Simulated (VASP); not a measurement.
# LaTiO3 (Pm-3m) in VASP: further runs

LaTiO3 is run at these levels: PBEsol; tasks: single point.

Program: VASP 6.6.1. These are calculated values, not measurements. Logs are shortened: lines on timing, memory, paths and dates and some standing lists are left out, and cuts for length are marked.

## Step 1: The cell of the first run

The structure is cubic, space group Pm-3m (No. 221). The conventional cell has a = 3.885 Å, b = 3.885 Å, c = 3.885 Å, α = 90.00°, β = 90.00°, γ = 90.00°. La (site symmetry m-3m) has 12 O at 2.75 Å and 8 Ti at 3.36 Å within 3.6 Å. Ti (site symmetry m-3m) has 6 O at 1.94 Å within 2.6 Å. Within 2.6 Å of O (site symmetry 4/mmm) lie 2 Ti at 1.94 Å.

## Step 2: Single point, PBEsol

INCAR

```
SYSTEM = LaTiO3
PREC = Accurate
ENCUT = 520
EDIFF = 1E-7
ISMEAR = -1
SIGMA = 0.1
LREAL = .False.
LASPH = .True.
NELM = 80
ALGO = Normal
ISIF = 2
LWAVE = .False.
LCHARG = .True.
GGA = PS
LELF = .True.
LVHAR = .True.
NBANDS = 28
```

KPOINTS

```
regular mesh
0
Gamma
  6 6 6
  0 0 0
```

POSCAR

```
LaTiO3
1.0
    3.8848411554      0.0000000000      0.0000000000
    0.0000000000      3.8848411554      0.0000000000
    0.0000000000      0.0000000000      3.8848411554
La Ti O
1 1 3
Direct
    0.0000000000      0.0000000000      0.0000000000
    0.5000000000      0.5000000000      0.5000000000
    0.5000000000      0.5000000000      0.0000000000
    0.0000000000      0.5000000000      0.5000000000
    0.5000000000      0.0000000000      0.5000000000
```

Potentials or basis: VASP PAW PBE potentials, release 64 (La, Ti_sv, O).

On the command line:

```
$ cat potpaw_PBE.64/La/POTCAR potpaw_PBE.64/Ti_sv/POTCAR potpaw_PBE.64/O/POTCAR > POTCAR
$ mpirun -np 1 vasp_std > vasp.out
```

OUTCAR:

```text
SYSTEM = LaTiO3
   PREC = Accurate
   ENCUT = 520
   EDIFF = 1E-7
   ISMEAR = -1
   LREAL = .False.
   LASPH = .True.
   NELM = 80
   ISIF = 2
   GGA = PS

 ion  position               nearest neighbor table
   1  0.000  0.000  0.000-   3 2.75   4 2.75   5 2.75   4 2.75   5 2.75   3 2.75   4 2.75   4 2.75
                             3 2.75   5 2.75   5 2.75   3 2.75
   2  0.500  0.500  0.500-   3 1.94   4 1.94   5 1.94   3 1.94   5 1.94   4 1.94
   3  0.500  0.500  0.000-   2 1.94   2 1.94   1 2.75   1 2.75   1 2.75   1 2.75
   4  0.000  0.500  0.500-   2 1.94   2 1.94   1 2.75   1 2.75   1 2.75   1 2.75
   5  0.500  0.000  0.500-   2 1.94   2 1.94   1 2.75   1 2.75   1 2.75   1 2.75

  LATTYP: Found a simple cubic cell.
 ALAT       =     3.8848411554

  Lattice vectors:

 A1 = (   3.8848411554,   0.0000000000,   0.0000000000)
 A2 = (   0.0000000000,   3.8848411554,   0.0000000000)
 A3 = (   0.0000000000,   0.0000000000,   3.8848411554)

Analysis of symmetry for initial positions (statically):
=====================================================================
 Subroutine PRICEL returns:
 Original cell was already a primitive cell.

 Routine SETGRP: Setting up the symmetry group for a
 simple cubic supercell.

 Subroutine GETGRP returns: Found 48 space group operations
 (whereof 48 operations were pure point group operations)
 out of a pool of 48 trial point group operations.

The static configuration has the point symmetry O_h .

Analysis of symmetry for dynamics (positions and initial velocities):
=====================================================================
 Subroutine PRICEL returns:
 Original cell was already a primitive cell.

 Routine SETGRP: Setting up the symmetry group for a
 simple cubic supercell.

 Subroutine GETGRP returns: Found 48 space group operations
 (whereof 48 operations were pure point group operations)
 out of a pool of 48 trial point group operations.

The dynamic configuration has the point symmetry O_h .

 Subroutine INISYM returns: Found 48 space group operations
 (whereof 48 operations are pure point group operations),
 and found     1 'primitive' translations
[... 88 lines left out ...]
   ISTART =      0    job   : 0-new  1-cont  2-samecut
   ICHARG =      2    charge: 1-file 2-atom 10-const
   ISPIN  =      1    spin polarized calculation?
   LNONCOLLINEAR =      F non collinear calculations
   LSORBIT =      F    spin-orbit coupling
   LASPH  =      T    aspherical Exc in radial PAW
   ENCUT  =  520.0 eV  38.22 Ry    6.18 a.u.   7.22  7.22  7.22*2*pi/ulx,y,z
   NELM   =     80;   NELMIN=  2; NELMDL= -5     # of ELM steps
   EDIFF  = 0.1E-06   stopping-criterion for ELM
   LREAL  =      F    real-space projection
   EDIFFG = 0.1E-05   stopping-criterion for IOM
   NSW    =      0    number of steps for IOM
   IBRION =     -1    ionic relax: 0-MD 1-quasi-New 2-CG
   NFREE  =      0    steps in history (QN), initial steepest desc. (CG)
   ISIF   =      2    stress and relaxation
   ISYM   =      2    0-nonsym 1-usesym 2-fastsym
   POTIM  = 0.5000    time-step for ionic-motion
   TEBEG  =    0.0;   TEEND  =   0.0 temperature during run
   PSTRESS=    0.0 pullay stress
   NELECT =      41.0000    total number of electrons
   NUPDOWN=      -1.0000    fix difference up-down
   EMIN   =  10.00;   EMAX   =-10.00  energy-range for DOS
   EFERMI =   0.00;   METHOD = LEGACY
   ISMEAR =    -1;   SIGMA  =   0.10  broadening in eV -4-tet -1-fermi 0-gaus
   EFERMI_NEDOS =   21; number of points for ismear=-14 and -15
   IALGO  =     38    algorithm
   IMIX   =      4    mixing-type and parameters
     AMIX     =   0.40;   BMIX     =  1.00
     AMIX_MAG =   1.60;   BMIX_MAG =  1.00
  volume/ion in A,a.u.               =      11.73        79.13
  Fermi-wavevector in a.u.,A,eV,Ry     =   1.453102  2.745965 28.728786  2.111506
  Thomas-Fermi vector in A             =   2.570408
   LORBIT       =      0    0 simple, 1 ext, 2 COOP (PROOUT), +10 PAW based schemes
   GGA     = PS    functional components
   LHFCALC =     F    Hartree Fock is set to
   AEXX    =    0.0000 exact exchange contribution
   IVDW    =     0    specifies the selected vdW correction
   LEPSILON=     F    determine dielectric tensor
   LRPA    =     F    only Hartree local field effects (RPA)
 non-spin polarized calculation
  energy-cutoff  :      520.00
  volume of cell :       58.63
 maximum number of plane-waves:      1596
 NGX is ok and might be reduce to    30
   NGX = 15   NGY = 15   NGZ = 15

 number of electron      41.0000017 magnetization

 Free energy of the ion-electron system (eV)
  ---------------------------------------------------
  ext. energy  EPLUGINS =         0.00000000
  ---------------------------------------------------
  free energy    TOTEN  =       -45.77474564 eV

  energy without entropy =      -45.70688276  energy(sigma->0) =      -45.74081420

 E-fermi :  11.0149     XC(G=0): -12.1099

 val. band max:       10.9444477432   @ k =   0.1667   0.1667   0.1667
 cond. band min:      11.0862082105   @ k =   0.1667   0.1667   0.1667
 fundamental gap:      0.1417604674
 Fermi energy:        11.0149191294

 k-point     1 :       0.0000    0.0000    0.0000
  band No.  band energies     occupation
      1     -46.7945      2.00000
      2     -23.2741      2.00000
      3     -23.2741      2.00000
      4     -23.2741      2.00000
      5     -22.8281      2.00000
      6      -9.7788      2.00000
[... 609 lines left out ...]
     27      12.6551      0.00000
     28      12.8366      0.00000

------------------------ aborting loop because EDIFF is reached ----------------------------------------

  FORCE on cell =-STRESS in cart. coord.  units (eV):
  Direction    XX          YY          ZZ          XY          YZ          ZX
  --------------------------------------------------------------------------------------
  -------------------------------------------------------------------------------------
  Total        1.3417965      1.3417965      1.3417965      0.0000000     -0.0000000      0.0000000
  in kB       36.6671738     36.6671738     36.6671738      0.0000000     -0.0000000      0.0000000
  external PRESSURE =      36.6671738 kB  Pullay stress =       0.0000000 kB

 VOLUME and BASIS-vectors are now :
 -----------------------------------------------------------------------------
  energy-cutoff  :      520.00
  volume of cell :       58.63
      direct lattice vectors                 reciprocal lattice vectors
     3.884841155  0.000000000  0.000000000     0.257410782  0.000000000  0.000000000
     0.000000000  3.884841155  0.000000000     0.000000000  0.257410782  0.000000000
     0.000000000  0.000000000  3.884841155     0.000000000  0.000000000  0.257410782

 POSITION                                       TOTAL-FORCE (eV/Angst)
 -----------------------------------------------------------------------------------
      0.00000      0.00000      0.00000         0.000000      0.000000      0.000000
      1.94242      1.94242      1.94242         0.000000      0.000000      0.000000
      1.94242      1.94242      0.00000         0.000000      0.000000      0.000000
      0.00000      1.94242      1.94242         0.000000      0.000000      0.000000
      1.94242      0.00000      1.94242         0.000000      0.000000      0.000000
 -----------------------------------------------------------------------------------
    total drift:                                0.000000      0.000000     -0.000000

  FREE ENERGIE OF THE ION-ELECTRON SYSTEM (eV)
  ---------------------------------------------------
  free  energy   TOTEN  =       -45.7747456410 eV

  energy  without entropy=      -45.7068827640  energy(sigma->0) =      -45.74081420
```

stdout:

```text
POSCAR found type information on POSCAR LaTiO
 POSCAR found :  3 types and       5 ions
 scaLAPACK will be used
 -----------------------------------------------------------------------------
|                                                                             |
|                                                                             |
|     You enforced a specific xc type in the INCAR file but a different       |
|     I HOPE YOU KNOW WHAT YOU ARE DOING!                                     |
|                                                                             |
 -----------------------------------------------------------------------------

 LDA part: xc-table for (Slater+PW92), standard interpolation
 POSCAR, INCAR and KPOINTS ok, starting setup
 FFT: planning ... GRIDC
 FFT: planning ... GRID_SOFT
 FFT: planning ... GRID
 WAVECAR not read
 entering main loop
```

It took 26 s on 1 thread of Intel Xeon 6975P-C (Granite Rapids), shared host; peak memory 0.2 GiB.

Results:

```
Free energy : -45.7747 eV
Pressure    : 3.7 GPa
```

Caveat: the PAW data sets were made with another functional, which shifts forces and pressure a little; spin-orbit coupling is left out, which moves the levels of the heavy elements; an odd number of electrons without spin polarisation forces a metal; a magnetic or distorted state may lie lower; semilocal functionals often make such compounds metallic where correlation or magnetic order opens a gap, which also shifts bond lengths.

## Step 3: Single point, PBEsol

This run uses another cell than the first one, of 12.37 Å³/atom, 1.055 times its volume.

INCAR

```
PREC = Accurate ; ENCUT = 520
EDIFF = 1E-6 ; ISMEAR = -1
SIGMA = 0.1 ; LREAL = F
LASPH = T ; NELM = 100
ALGO = Normal ; ISIF = 2
LWAVE = F ; LCHARG = F
GGA = PS ; NBANDS = 28
```

KPOINTS

```
regular mesh
0
Gamma
  6 6 6
```

POSCAR: that of step 2 with these lines changed.

```diff
@@ -2,5 +2,5 @@
 1.0
-    3.8848411554      0.0000000000      0.0000000000
-    0.0000000000      3.8848411554      0.0000000000
-    0.0000000000      0.0000000000      3.8848411554
+    3.9545392246      0.0000000000      0.0000000000
+    0.0000000000      3.9545392246      0.0000000000
+    0.0000000000      0.0000000000      3.9545392246
 La Ti O
```

Potentials or basis: VASP PAW PBE potentials, release 64 (La, Ti_sv, O).

On the command line:

```
$ cat potpaw_PBE.64/La/POTCAR potpaw_PBE.64/Ti_sv/POTCAR potpaw_PBE.64/O/POTCAR > POTCAR
$ mpirun -np 1 vasp_std > vasp.out
```

Run time: 23 s. Hardware: 1 thread of Intel Xeon 6975P-C (Granite Rapids), shared host; peak memory 0.2 GiB.

Results (log left out):

* Free energy: -45.7447 eV
* Pressure: -6.6 GPa

Levels at points of the mesh, in eV from the Fermi level:
```csv
k point,band 17,band 18,band 19,band 20,band 21,band 22,band 23,band 24
"(0.00, 0.00, 0.00)",-4.87,-3.63,-3.63,-3.63,-0.76,-0.76,-0.76,-0.18
"(0.50, 0.00, 0.00)",-5.60,-5.60,-4.09,-4.09,-0.54,0.87,0.99,0.99
"(0.50, 0.50, 0.00)",-4.96,-4.84,-4.84,-3.68,0.92,0.92,1.15,1.21
"(0.50, 0.50, 0.50)",-6.55,-3.64,-3.64,-3.64,0.97,0.97,0.97,1.27
```

Caveat: the PAW data sets were made with another functional, which shifts forces and pressure a little; spin-orbit coupling is left out, which moves the levels of the heavy elements; an odd number of electrons without spin polarisation forces a metal; a magnetic or distorted state may lie lower; semilocal functionals often make such compounds metallic where correlation or magnetic order opens a gap, which also shifts bond lengths.
